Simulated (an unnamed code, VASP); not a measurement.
**Cross-check of Sn between VASP and the unnamed code**

Aim: how closely do two programs agree when they are given the same cell, functional and k mesh? The cell is taken from a series of runs on this material, whose earlier steps may have relaxed, scaled, displaced or heated it; both programs get it as it stands.

Main program and level: unnamed code; plane waves, with VASP 6.6.1 beside it; PBEsol.

## 1. Starting point

The structure is tetragonal, space group I4_1/amd (No. 141). Conventional cell: a = 4.580 Å, b = 4.580 Å, c = 6.736 Å, α = 90.00°, β = 90.00°, γ = 90.00°. Nearest to Sn lie 4 Sn at 2.84 Å. That group holds within 0.01 Å; judged at 0.001 Å it is C2/m (No. 12).

## 2. VASP: zone-centre phonons, PBEsol

Second derivatives magnify differences that forces hide, and they need a tight electronic threshold.

Lines of VASP's logs that name or quote its potential files are left out.

The input, INCAR:

```
SYSTEM = Sn
PREC = Accurate
ENCUT = 500
EDIFF = 1E-08
NELM = 120
ISMEAR = 0
SIGMA = 0.015
LREAL = .FALSE.
ALGO = Normal
GGA = PS
NBANDS = 20
LORBIT = 11
LWAVE = .FALSE.
LCHARG = .FALSE.
ISIF = 2
ISYM = 2
IBRION = 8
LASPH = .TRUE.
GGA_COMPAT = .FALSE.
EFERMI = MIDGAP
KPAR = 2
```

The input, POSCAR:

```
Sn
1.0
    0.0000000000      3.2383047253      3.3677572166
    3.2383047253      0.0000000000      3.3677572166
    3.2383047253      3.2383047253      0.0000000000
Sn
2
Direct
    0.5000024854      0.5000024854      0.4998299983
    0.7499975146      0.7499975146      0.7501700017
```

The input, KPOINTS:

```
Points of the shifted mesh
1728
Reciprocal
 0.0416666667  0.0416666667  0.0416666667 1
 0.0416666667  0.0416666667  0.1250000000 1
 0.0416666667  0.0416666667  0.2083333333 1
 0.0416666667  0.0416666667  0.2916666667 1
 0.0416666667  0.0416666667  0.3750000000 1
 0.0416666667  0.0416666667  0.4583333333 1
 0.0416666667  0.0416666667  0.5416666667 1
 0.0416666667  0.0416666667  0.6250000000 1
 0.0416666667  0.0416666667  0.7083333333 1
 0.0416666667  0.0416666667  0.7916666667 1
 0.0416666667  0.0416666667  0.8750000000 1
 0.0416666667  0.0416666667  0.9583333333 1
 0.0416666667  0.1250000000  0.0416666667 1
 0.0416666667  0.1250000000  0.1250000000 1
 0.0416666667  0.1250000000  0.2083333333 1
 0.0416666667  0.1250000000  0.2916666667 1
 0.0416666667  0.1250000000  0.3750000000 1
 0.0416666667  0.1250000000  0.4583333333 1
 0.0416666667  0.1250000000  0.5416666667 1
 0.0416666667  0.1250000000  0.6250000000 1
 0.0416666667  0.1250000000  0.7083333333 1
 0.0416666667  0.1250000000  0.7916666667 1
 0.0416666667  0.1250000000  0.8750000000 1
 0.0416666667  0.1250000000  0.9583333333 1
 0.0416666667  0.2083333333  0.0416666667 1
 0.0416666667  0.2083333333  0.1250000000 1
 0.0416666667  0.2083333333  0.2083333333 1
 0.0416666667  0.2083333333  0.2916666667 1
 0.0416666667  0.2083333333  0.3750000000 1
 0.0416666667  0.2083333333  0.4583333333 1
 0.0416666667  0.2083333333  0.5416666667 1
 0.0416666667  0.2083333333  0.6250000000 1
 0.0416666667  0.2083333333  0.7083333333 1
 0.0416666667  0.2083333333  0.7916666667 1
 0.0416666667  0.2083333333  0.8750000000 1
 0.0416666667  0.2083333333  0.9583333333 1
 0.0416666667  0.2916666667  0.0416666667 1
 0.0416666667  0.2916666667  0.1250000000 1
 0.0416666667  0.2916666667  0.2083333333 1
 0.0416666667  0.2916666667  0.2916666667 1
 0.0416666667  0.2916666667  0.3750000000 1
 0.0416666667  0.2916666667  0.4583333333 1
 0.0416666667  0.2916666667  0.5416666667 1
 0.0416666667  0.2916666667  0.6250000000 1
 0.0416666667  0.2916666667  0.7083333333 1
 0.0416666667  0.2916666667  0.7916666667 1
 0.0416666667  0.2916666667  0.8750000000 1
 0.0416666667  0.2916666667  0.9583333333 1
 0.0416666667  0.3750000000  0.0416666667 1
 0.0416666667  0.3750000000  0.1250000000 1
 0.0416666667  0.3750000000  0.2083333333 1
 0.0416666667  0.3750000000  0.2916666667 1
 0.0416666667  0.3750000000  0.3750000000 1
 0.0416666667  0.3750000000  0.4583333333 1
 0.0416666667  0.3750000000  0.5416666667 1
 0.0416666667  0.3750000000  0.6250000000 1
 0.0416666667  0.3750000000  0.7083333333 1
 0.0416666667  0.3750000000  0.7916666667 1
 0.0416666667  0.3750000000  0.8750000000 1
 0.0416666667  0.3750000000  0.9583333333 1
 0.0416666667  0.4583333333  0.0416666667 1
 0.0416666667  0.4583333333  0.1250000000 1
 0.0416666667  0.4583333333  0.2083333333 1
 0.0416666667  0.4583333333  0.2916666667 1
 0.0416666667  0.4583333333  0.3750000000 1
 0.0416666667  0.4583333333  0.4583333333 1
 0.0416666667  0.4583333333  0.5416666667 1
 0.0416666667  0.4583333333  0.6250000000 1
 0.0416666667  0.4583333333  0.7083333333 1
 0.0416666667  0.4583333333  0.7916666667 1
 0.0416666667  0.4583333333  0.8750000000 1
 0.0416666667  0.4583333333  0.9583333333 1
 0.0416666667  0.5416666667  0.0416666667 1
 0.0416666667  0.5416666667  0.1250000000 1
 0.0416666667  0.5416666667  0.2083333333 1
 0.0416666667  0.5416666667  0.2916666667 1
 0.0416666667  0.5416666667  0.3750000000 1
 0.0416666667  0.5416666667  0.4583333333 1
 0.0416666667  0.5416666667  0.5416666667 1
 0.0416666667  0.5416666667  0.6250000000 1
 0.0416666667  0.5416666667  0.7083333333 1
 0.0416666667  0.5416666667  0.7916666667 1
 0.0416666667  0.5416666667  0.8750000000 1
 0.0416666667  0.5416666667  0.9583333333 1
 0.0416666667  0.6250000000  0.0416666667 1
 0.0416666667  0.6250000000  0.1250000000 1
 0.0416666667  0.6250000000  0.2083333333 1
 0.0416666667  0.6250000000  0.2916666667 1
 0.0416666667  0.6250000000  0.3750000000 1
 0.0416666667  0.6250000000  0.4583333333 1
 0.0416666667  0.6250000000  0.5416666667 1
 0.0416666667  0.6250000000  0.6250000000 1
 0.0416666667  0.6250000000  0.7083333333 1
 0.0416666667  0.6250000000  0.7916666667 1
 0.0416666667  0.6250000000  0.8750000000 1
 0.0416666667  0.6250000000  0.9583333333 1
 0.0416666667  0.7083333333  0.0416666667 1
 0.0416666667  0.7083333333  0.1250000000 1
 0.0416666667  0.7083333333  0.2083333333 1
 0.0416666667  0.7083333333  0.2916666667 1
 0.0416666667  0.7083333333  0.3750000000 1
 0.0416666667  0.7083333333  0.4583333333 1
 0.0416666667  0.7083333333  0.5416666667 1
 0.0416666667  0.7083333333  0.6250000000 1
 0.0416666667  0.7083333333  0.7083333333 1
 0.0416666667  0.7083333333  0.7916666667 1
 0.0416666667  0.7083333333  0.8750000000 1
 0.0416666667  0.7083333333  0.9583333333 1
 0.0416666667  0.7916666667  0.0416666667 1
 0.0416666667  0.7916666667  0.1250000000 1
 0.0416666667  0.7916666667  0.2083333333 1
 0.0416666667  0.7916666667  0.2916666667 1
[... 1390 lines left out ...]
 0.8750000000  0.4583333333  0.1250000000 1
 0.8750000000  0.4583333333  0.2083333333 1
 0.8750000000  0.4583333333  0.2916666667 1
 0.8750000000  0.4583333333  0.3750000000 1
 0.8750000000  0.4583333333  0.4583333333 1
 0.8750000000  0.4583333333  0.5416666667 1
 0.8750000000  0.4583333333  0.6250000000 1
 0.8750000000  0.4583333333  0.7083333333 1
 0.8750000000  0.4583333333  0.7916666667 1
 0.8750000000  0.4583333333  0.8750000000 1
 0.8750000000  0.4583333333  0.9583333333 1
 0.8750000000  0.5416666667  0.0416666667 1
 0.8750000000  0.5416666667  0.1250000000 1
 0.8750000000  0.5416666667  0.2083333333 1
 0.8750000000  0.5416666667  0.2916666667 1
 0.8750000000  0.5416666667  0.3750000000 1
 0.8750000000  0.5416666667  0.4583333333 1
 0.8750000000  0.5416666667  0.5416666667 1
 0.8750000000  0.5416666667  0.6250000000 1
 0.8750000000  0.5416666667  0.7083333333 1
 0.8750000000  0.5416666667  0.7916666667 1
 0.8750000000  0.5416666667  0.8750000000 1
 0.8750000000  0.5416666667  0.9583333333 1
 0.8750000000  0.6250000000  0.0416666667 1
 0.8750000000  0.6250000000  0.1250000000 1
 0.8750000000  0.6250000000  0.2083333333 1
 0.8750000000  0.6250000000  0.2916666667 1
 0.8750000000  0.6250000000  0.3750000000 1
 0.8750000000  0.6250000000  0.4583333333 1
 0.8750000000  0.6250000000  0.5416666667 1
 0.8750000000  0.6250000000  0.6250000000 1
 0.8750000000  0.6250000000  0.7083333333 1
 0.8750000000  0.6250000000  0.7916666667 1
 0.8750000000  0.6250000000  0.8750000000 1
 0.8750000000  0.6250000000  0.9583333333 1
 0.8750000000  0.7083333333  0.0416666667 1
 0.8750000000  0.7083333333  0.1250000000 1
 0.8750000000  0.7083333333  0.2083333333 1
 0.8750000000  0.7083333333  0.2916666667 1
 0.8750000000  0.7083333333  0.3750000000 1
 0.8750000000  0.7083333333  0.4583333333 1
 0.8750000000  0.7083333333  0.5416666667 1
 0.8750000000  0.7083333333  0.6250000000 1
 0.8750000000  0.7083333333  0.7083333333 1
 0.8750000000  0.7083333333  0.7916666667 1
 0.8750000000  0.7083333333  0.8750000000 1
 0.8750000000  0.7083333333  0.9583333333 1
 0.8750000000  0.7916666667  0.0416666667 1
 0.8750000000  0.7916666667  0.1250000000 1
 0.8750000000  0.7916666667  0.2083333333 1
 0.8750000000  0.7916666667  0.2916666667 1
 0.8750000000  0.7916666667  0.3750000000 1
 0.8750000000  0.7916666667  0.4583333333 1
 0.8750000000  0.7916666667  0.5416666667 1
 0.8750000000  0.7916666667  0.6250000000 1
 0.8750000000  0.7916666667  0.7083333333 1
 0.8750000000  0.7916666667  0.7916666667 1
 0.8750000000  0.7916666667  0.8750000000 1
 0.8750000000  0.7916666667  0.9583333333 1
 0.8750000000  0.8750000000  0.0416666667 1
 0.8750000000  0.8750000000  0.1250000000 1
 0.8750000000  0.8750000000  0.2083333333 1
 0.8750000000  0.8750000000  0.2916666667 1
 0.8750000000  0.8750000000  0.3750000000 1
 0.8750000000  0.8750000000  0.4583333333 1
 0.8750000000  0.8750000000  0.5416666667 1
 0.8750000000  0.8750000000  0.6250000000 1
 0.8750000000  0.8750000000  0.7083333333 1
 0.8750000000  0.8750000000  0.7916666667 1
 0.8750000000  0.8750000000  0.8750000000 1
 0.8750000000  0.8750000000  0.9583333333 1
 0.8750000000  0.9583333333  0.0416666667 1
 0.8750000000  0.9583333333  0.1250000000 1
 0.8750000000  0.9583333333  0.2083333333 1
 0.8750000000  0.9583333333  0.2916666667 1
 0.8750000000  0.9583333333  0.3750000000 1
 0.8750000000  0.9583333333  0.4583333333 1
 0.8750000000  0.9583333333  0.5416666667 1
 0.8750000000  0.9583333333  0.6250000000 1
 0.8750000000  0.9583333333  0.7083333333 1
 0.8750000000  0.9583333333  0.7916666667 1
 0.8750000000  0.9583333333  0.8750000000 1
 0.8750000000  0.9583333333  0.9583333333 1
 0.9583333333  0.0416666667  0.0416666667 1
 0.9583333333  0.0416666667  0.1250000000 1
 0.9583333333  0.0416666667  0.2083333333 1
 0.9583333333  0.0416666667  0.2916666667 1
 0.9583333333  0.0416666667  0.3750000000 1
 0.9583333333  0.0416666667  0.4583333333 1
 0.9583333333  0.0416666667  0.5416666667 1
 0.9583333333  0.0416666667  0.6250000000 1
 0.9583333333  0.0416666667  0.7083333333 1
 0.9583333333  0.0416666667  0.7916666667 1
 0.9583333333  0.0416666667  0.8750000000 1
 0.9583333333  0.0416666667  0.9583333333 1
 0.9583333333  0.1250000000  0.0416666667 1
 0.9583333333  0.1250000000  0.1250000000 1
 0.9583333333  0.1250000000  0.2083333333 1
 0.9583333333  0.1250000000  0.2916666667 1
 0.9583333333  0.1250000000  0.3750000000 1
 0.9583333333  0.1250000000  0.4583333333 1
 0.9583333333  0.1250000000  0.5416666667 1
 0.9583333333  0.1250000000  0.6250000000 1
 0.9583333333  0.1250000000  0.7083333333 1
 0.9583333333  0.1250000000  0.7916666667 1
 0.9583333333  0.1250000000  0.8750000000 1
 0.9583333333  0.1250000000  0.9583333333 1
 0.9583333333  0.2083333333  0.0416666667 1
 0.9583333333  0.2083333333  0.1250000000 1
 0.9583333333  0.2083333333  0.2083333333 1
 0.9583333333  0.2083333333  0.2916666667 1
 0.9583333333  0.2083333333  0.3750000000 1
 0.9583333333  0.2083333333  0.4583333333 1
 0.9583333333  0.2083333333  0.5416666667 1
 0.9583333333  0.2083333333  0.6250000000 1
 0.9583333333  0.2083333333  0.7083333333 1
 0.9583333333  0.2083333333  0.7916666667 1
 0.9583333333  0.2083333333  0.8750000000 1
 0.9583333333  0.2083333333  0.9583333333 1
 0.9583333333  0.2916666667  0.0416666667 1
 0.9583333333  0.2916666667  0.1250000000 1
 0.9583333333  0.2916666667  0.2083333333 1
 0.9583333333  0.2916666667  0.2916666667 1
 0.9583333333  0.2916666667  0.3750000000 1
 0.9583333333  0.2916666667  0.4583333333 1
 0.9583333333  0.2916666667  0.5416666667 1
 0.9583333333  0.2916666667  0.6250000000 1
 0.9583333333  0.2916666667  0.7083333333 1
 0.9583333333  0.2916666667  0.7916666667 1
 0.9583333333  0.2916666667  0.8750000000 1
 0.9583333333  0.2916666667  0.9583333333 1
 0.9583333333  0.3750000000  0.0416666667 1
 0.9583333333  0.3750000000  0.1250000000 1
 0.9583333333  0.3750000000  0.2083333333 1
 0.9583333333  0.3750000000  0.2916666667 1
 0.9583333333  0.3750000000  0.3750000000 1
 0.9583333333  0.3750000000  0.4583333333 1
 0.9583333333  0.3750000000  0.5416666667 1
 0.9583333333  0.3750000000  0.6250000000 1
 0.9583333333  0.3750000000  0.7083333333 1
 0.9583333333  0.3750000000  0.7916666667 1
 0.9583333333  0.3750000000  0.8750000000 1
 0.9583333333  0.3750000000  0.9583333333 1
 0.9583333333  0.4583333333  0.0416666667 1
 0.9583333333  0.4583333333  0.1250000000 1
 0.9583333333  0.4583333333  0.2083333333 1
 0.9583333333  0.4583333333  0.2916666667 1
 0.9583333333  0.4583333333  0.3750000000 1
 0.9583333333  0.4583333333  0.4583333333 1
 0.9583333333  0.4583333333  0.5416666667 1
 0.9583333333  0.4583333333  0.6250000000 1
 0.9583333333  0.4583333333  0.7083333333 1
 0.9583333333  0.4583333333  0.7916666667 1
 0.9583333333  0.4583333333  0.8750000000 1
 0.9583333333  0.4583333333  0.9583333333 1
 0.9583333333  0.5416666667  0.0416666667 1
 0.9583333333  0.5416666667  0.1250000000 1
 0.9583333333  0.5416666667  0.2083333333 1
 0.9583333333  0.5416666667  0.2916666667 1
 0.9583333333  0.5416666667  0.3750000000 1
 0.9583333333  0.5416666667  0.4583333333 1
 0.9583333333  0.5416666667  0.5416666667 1
 0.9583333333  0.5416666667  0.6250000000 1
 0.9583333333  0.5416666667  0.7083333333 1
 0.9583333333  0.5416666667  0.7916666667 1
 0.9583333333  0.5416666667  0.8750000000 1
 0.9583333333  0.5416666667  0.9583333333 1
 0.9583333333  0.6250000000  0.0416666667 1
 0.9583333333  0.6250000000  0.1250000000 1
 0.9583333333  0.6250000000  0.2083333333 1
 0.9583333333  0.6250000000  0.2916666667 1
 0.9583333333  0.6250000000  0.3750000000 1
 0.9583333333  0.6250000000  0.4583333333 1
 0.9583333333  0.6250000000  0.5416666667 1
 0.9583333333  0.6250000000  0.6250000000 1
 0.9583333333  0.6250000000  0.7083333333 1
 0.9583333333  0.6250000000  0.7916666667 1
 0.9583333333  0.6250000000  0.8750000000 1
 0.9583333333  0.6250000000  0.9583333333 1
 0.9583333333  0.7083333333  0.0416666667 1
 0.9583333333  0.7083333333  0.1250000000 1
 0.9583333333  0.7083333333  0.2083333333 1
 0.9583333333  0.7083333333  0.2916666667 1
 0.9583333333  0.7083333333  0.3750000000 1
 0.9583333333  0.7083333333  0.4583333333 1
 0.9583333333  0.7083333333  0.5416666667 1
 0.9583333333  0.7083333333  0.6250000000 1
 0.9583333333  0.7083333333  0.7083333333 1
 0.9583333333  0.7083333333  0.7916666667 1
 0.9583333333  0.7083333333  0.8750000000 1
 0.9583333333  0.7083333333  0.9583333333 1
 0.9583333333  0.7916666667  0.0416666667 1
 0.9583333333  0.7916666667  0.1250000000 1
 0.9583333333  0.7916666667  0.2083333333 1
 0.9583333333  0.7916666667  0.2916666667 1
 0.9583333333  0.7916666667  0.3750000000 1
 0.9583333333  0.7916666667  0.4583333333 1
 0.9583333333  0.7916666667  0.5416666667 1
 0.9583333333  0.7916666667  0.6250000000 1
 0.9583333333  0.7916666667  0.7083333333 1
 0.9583333333  0.7916666667  0.7916666667 1
 0.9583333333  0.7916666667  0.8750000000 1
 0.9583333333  0.7916666667  0.9583333333 1
 0.9583333333  0.8750000000  0.0416666667 1
 0.9583333333  0.8750000000  0.1250000000 1
 0.9583333333  0.8750000000  0.2083333333 1
 0.9583333333  0.8750000000  0.2916666667 1
 0.9583333333  0.8750000000  0.3750000000 1
 0.9583333333  0.8750000000  0.4583333333 1
 0.9583333333  0.8750000000  0.5416666667 1
 0.9583333333  0.8750000000  0.6250000000 1
 0.9583333333  0.8750000000  0.7083333333 1
 0.9583333333  0.8750000000  0.7916666667 1
 0.9583333333  0.8750000000  0.8750000000 1
 0.9583333333  0.8750000000  0.9583333333 1
 0.9583333333  0.9583333333  0.0416666667 1
 0.9583333333  0.9583333333  0.1250000000 1
 0.9583333333  0.9583333333  0.2083333333 1
 0.9583333333  0.9583333333  0.2916666667 1
 0.9583333333  0.9583333333  0.3750000000 1
 0.9583333333  0.9583333333  0.4583333333 1
 0.9583333333  0.9583333333  0.5416666667 1
 0.9583333333  0.9583333333  0.6250000000 1
 0.9583333333  0.9583333333  0.7083333333 1
 0.9583333333  0.9583333333  0.7916666667 1
 0.9583333333  0.9583333333  0.8750000000 1
 0.9583333333  0.9583333333  0.9583333333 1
```

PAW data sets: Sn_d (PBE family, release 64).

Launch:

```console
$ mpirun -np 2 vasp_std
```

Numbers of over 12 decimals in the logs are rounded to 6 here.

Log:

```text
[banner, memory and clock lines left out]
running    2 mpi-ranks, on    1 nodes
 distrk:  each k-point on    1 cores,    2 groups
 distr:  one band on    1 cores,    1 groups

 POSCAR found type information on POSCAR Sn
 POSCAR found :  1 types and       2 ions
|                                                                             |
|               ----> ADVICE to this user running VASP <----                  |
|                                                                             |
|     You enforced a specific xc type in the INCAR file but a different       |
|     [... a line on the potential file left out ...]
|     I HOPE YOU KNOW WHAT YOU ARE DOING!                                     |
|                                                                             |

 LDA part: xc-table for (Slater+PW92), standard interpolation
 POSCAR, INCAR and KPOINTS ok, starting setup
 FFT: planning ... GRIDC
 FFT: planning ... GRID_SOFT
 FFT: planning ... GRID
 WAVECAR not read
 entering main loop
       N       E                     dE             d eps       ncg     rms          rms(c)
DAV:   1     0.220341015516E+03    0.22034E+03   -0.14753E+04 69636   0.196E+03
DAV:   2     0.146093113890E+02   -0.20573E+03   -0.20203E+03 69268   0.437E+02
DAV:   3    -0.781259842086E+01   -0.22422E+02   -0.22286E+02 79376   0.141E+02
DAV:   4    -0.852855847168E+01   -0.71596E+00   -0.71563E+00 78288   0.285E+01
DAV:   5    -0.855349741813E+01   -0.24939E-01   -0.24938E-01 94824   0.519E+00    0.312E+00
DAV:   6    -0.848801333932E+01    0.65484E-01   -0.42699E-02 93212   0.275E+00    0.176E+00
DAV:   7    -0.845645514895E+01    0.31558E-01   -0.51758E-02 78636   0.260E+00    0.165E-01
DAV:   8    -0.845737115980E+01   -0.91601E-03   -0.71131E-03 76080   0.103E+00    0.527E-02
DAV:   9    -0.845763098038E+01   -0.25982E-03   -0.36034E-04 84580   0.148E-01    0.108E-02
DAV:  10    -0.845764301889E+01   -0.12039E-04   -0.20255E-05 83776   0.399E-02    0.523E-03
DAV:  11    -0.845764478502E+01   -0.17661E-05   -0.27020E-06 75080   0.128E-02    0.669E-04
DAV:  12    -0.845764469537E+01    0.89654E-07   -0.17831E-07 84168   0.479E-03    0.336E-04
DAV:  13    -0.845764467328E+01    0.22093E-07   -0.12583E-08 60748   0.889E-04    0.490E-05
DAV:  14    -0.845764468262E+01   -0.93482E-08   -0.13687E-09 43144   0.421E-04
   1 F= -.84576447E+01 E0= -.84576447E+01  d E =-.508295E-11
 Linear response reoptimize wavefunctions to high precision
DAV:   1    -0.845764468174E+01    0.88585E-09   -0.57969E-10 45396   0.310E-04
DAV:   2    -0.845764468177E+01   -0.30923E-10   -0.28579E-10 39920   0.193E-04
 Linear response DOF=           2
 Linear response progress:
  Degree of freedom:   1/  2
       N       E                     dE             d eps       ncg     rms          rms(c)
RMM:   1    -0.214145829472E+00   -0.21415E+00    0.55706E-01 86650   0.100E+01
RMM:   2    -0.220806193974E+00   -0.66604E-02   -0.19664E-02121100   0.116E+00    0.675E-02
RMM:   3    -0.220934697078E+00   -0.12850E-03   -0.16097E-03127950   0.321E-01    0.311E-02
RMM:   4    -0.220810091187E+00    0.12461E-03   -0.11426E-04126031   0.975E-02    0.110E-02
RMM:   5    -0.220789506209E+00    0.20585E-04   -0.15888E-05129915   0.326E-02    0.403E-03
RMM:   6    -0.220790288626E+00   -0.78242E-06   -0.13448E-06129043   0.935E-03    0.175E-03
RMM:   7    -0.220789441714E+00    0.84691E-06   -0.22811E-07127640   0.330E-03    0.381E-04
RMM:   8    -0.220787049960E+00    0.23918E-05   -0.24932E-08132031   0.119E-03    0.249E-04
RMM:   9    -0.220785499075E+00    0.15509E-05   -0.16692E-08131159   0.480E-04    0.528E-05
RMM:  10    -0.220785805060E+00   -0.30598E-06   -0.38215E-09138319   0.193E-04    0.264E-05
RMM:  11    -0.220785813097E+00   -0.80370E-08    0.24596E-09132194   0.986E-05    0.495E-06
 first order change of Fermi-energy   0.46739E+00
 force on displaced ion       1 direction 1 :  -7.258  -0.112  -0.010
 Linear response progress:
  Degree of freedom:   2/  2
       N       E                     dE             d eps       ncg     rms          rms(c)
RMM:   1    -0.214473989049E+00   -0.21447E+00    0.51294E-01 86736   0.982E+00
RMM:   2    -0.221104055887E+00   -0.66301E-02   -0.19769E-02121200   0.116E+00    0.685E-02
RMM:   3    -0.221227698729E+00   -0.12364E-03   -0.16102E-03127935   0.322E-01    0.316E-02
RMM:   4    -0.221101378582E+00    0.12632E-03   -0.11574E-04126581   0.976E-02    0.109E-02
RMM:   5    -0.221081930477E+00    0.19448E-04   -0.15590E-05130086   0.326E-02    0.398E-03
RMM:   6    -0.221082711533E+00   -0.78106E-06   -0.13027E-06129011   0.936E-03    0.165E-03
RMM:   7    -0.221081888116E+00    0.82342E-06   -0.19938E-07127826   0.336E-03    0.375E-04
RMM:   8    -0.221079148746E+00    0.27394E-05   -0.36081E-08131631   0.122E-03    0.219E-04
RMM:   9    -0.221077807902E+00    0.13408E-05   -0.10033E-08131834   0.483E-04    0.445E-05
RMM:  10    -0.221078072962E+00   -0.26506E-06    0.17364E-08138210   0.202E-04    0.242E-05
RMM:  11    -0.221077996777E+00    0.76186E-07    0.18787E-08132139   0.105E-04    0.601E-06
RMM:  12    -0.221078003077E+00   -0.63000E-08    0.11476E-08142368   0.579E-05    0.439E-06
 first order change of Fermi-energy   0.18602E+01
 force on displaced ion       1 direction 3 :  -0.010  -0.010  -7.621
 Linear response finished
```

(Continued in part 2 of 2.)

[Lines on the potential files, build, host, timing and source positions are cut from VASP's logs without a mark.]

[Logs are printed without paths, hosts, clocks, repeated set-up lines and the standing remarks that a program may print on its own settings, such as how far it seeks lower states.]

[Hosts, paths, dates, database ids (printed as entryN), source tags and the programs' standing remarks are cut or masked in the printed files.]

[VASP runs that did not converge can be left out without a line of their own.]
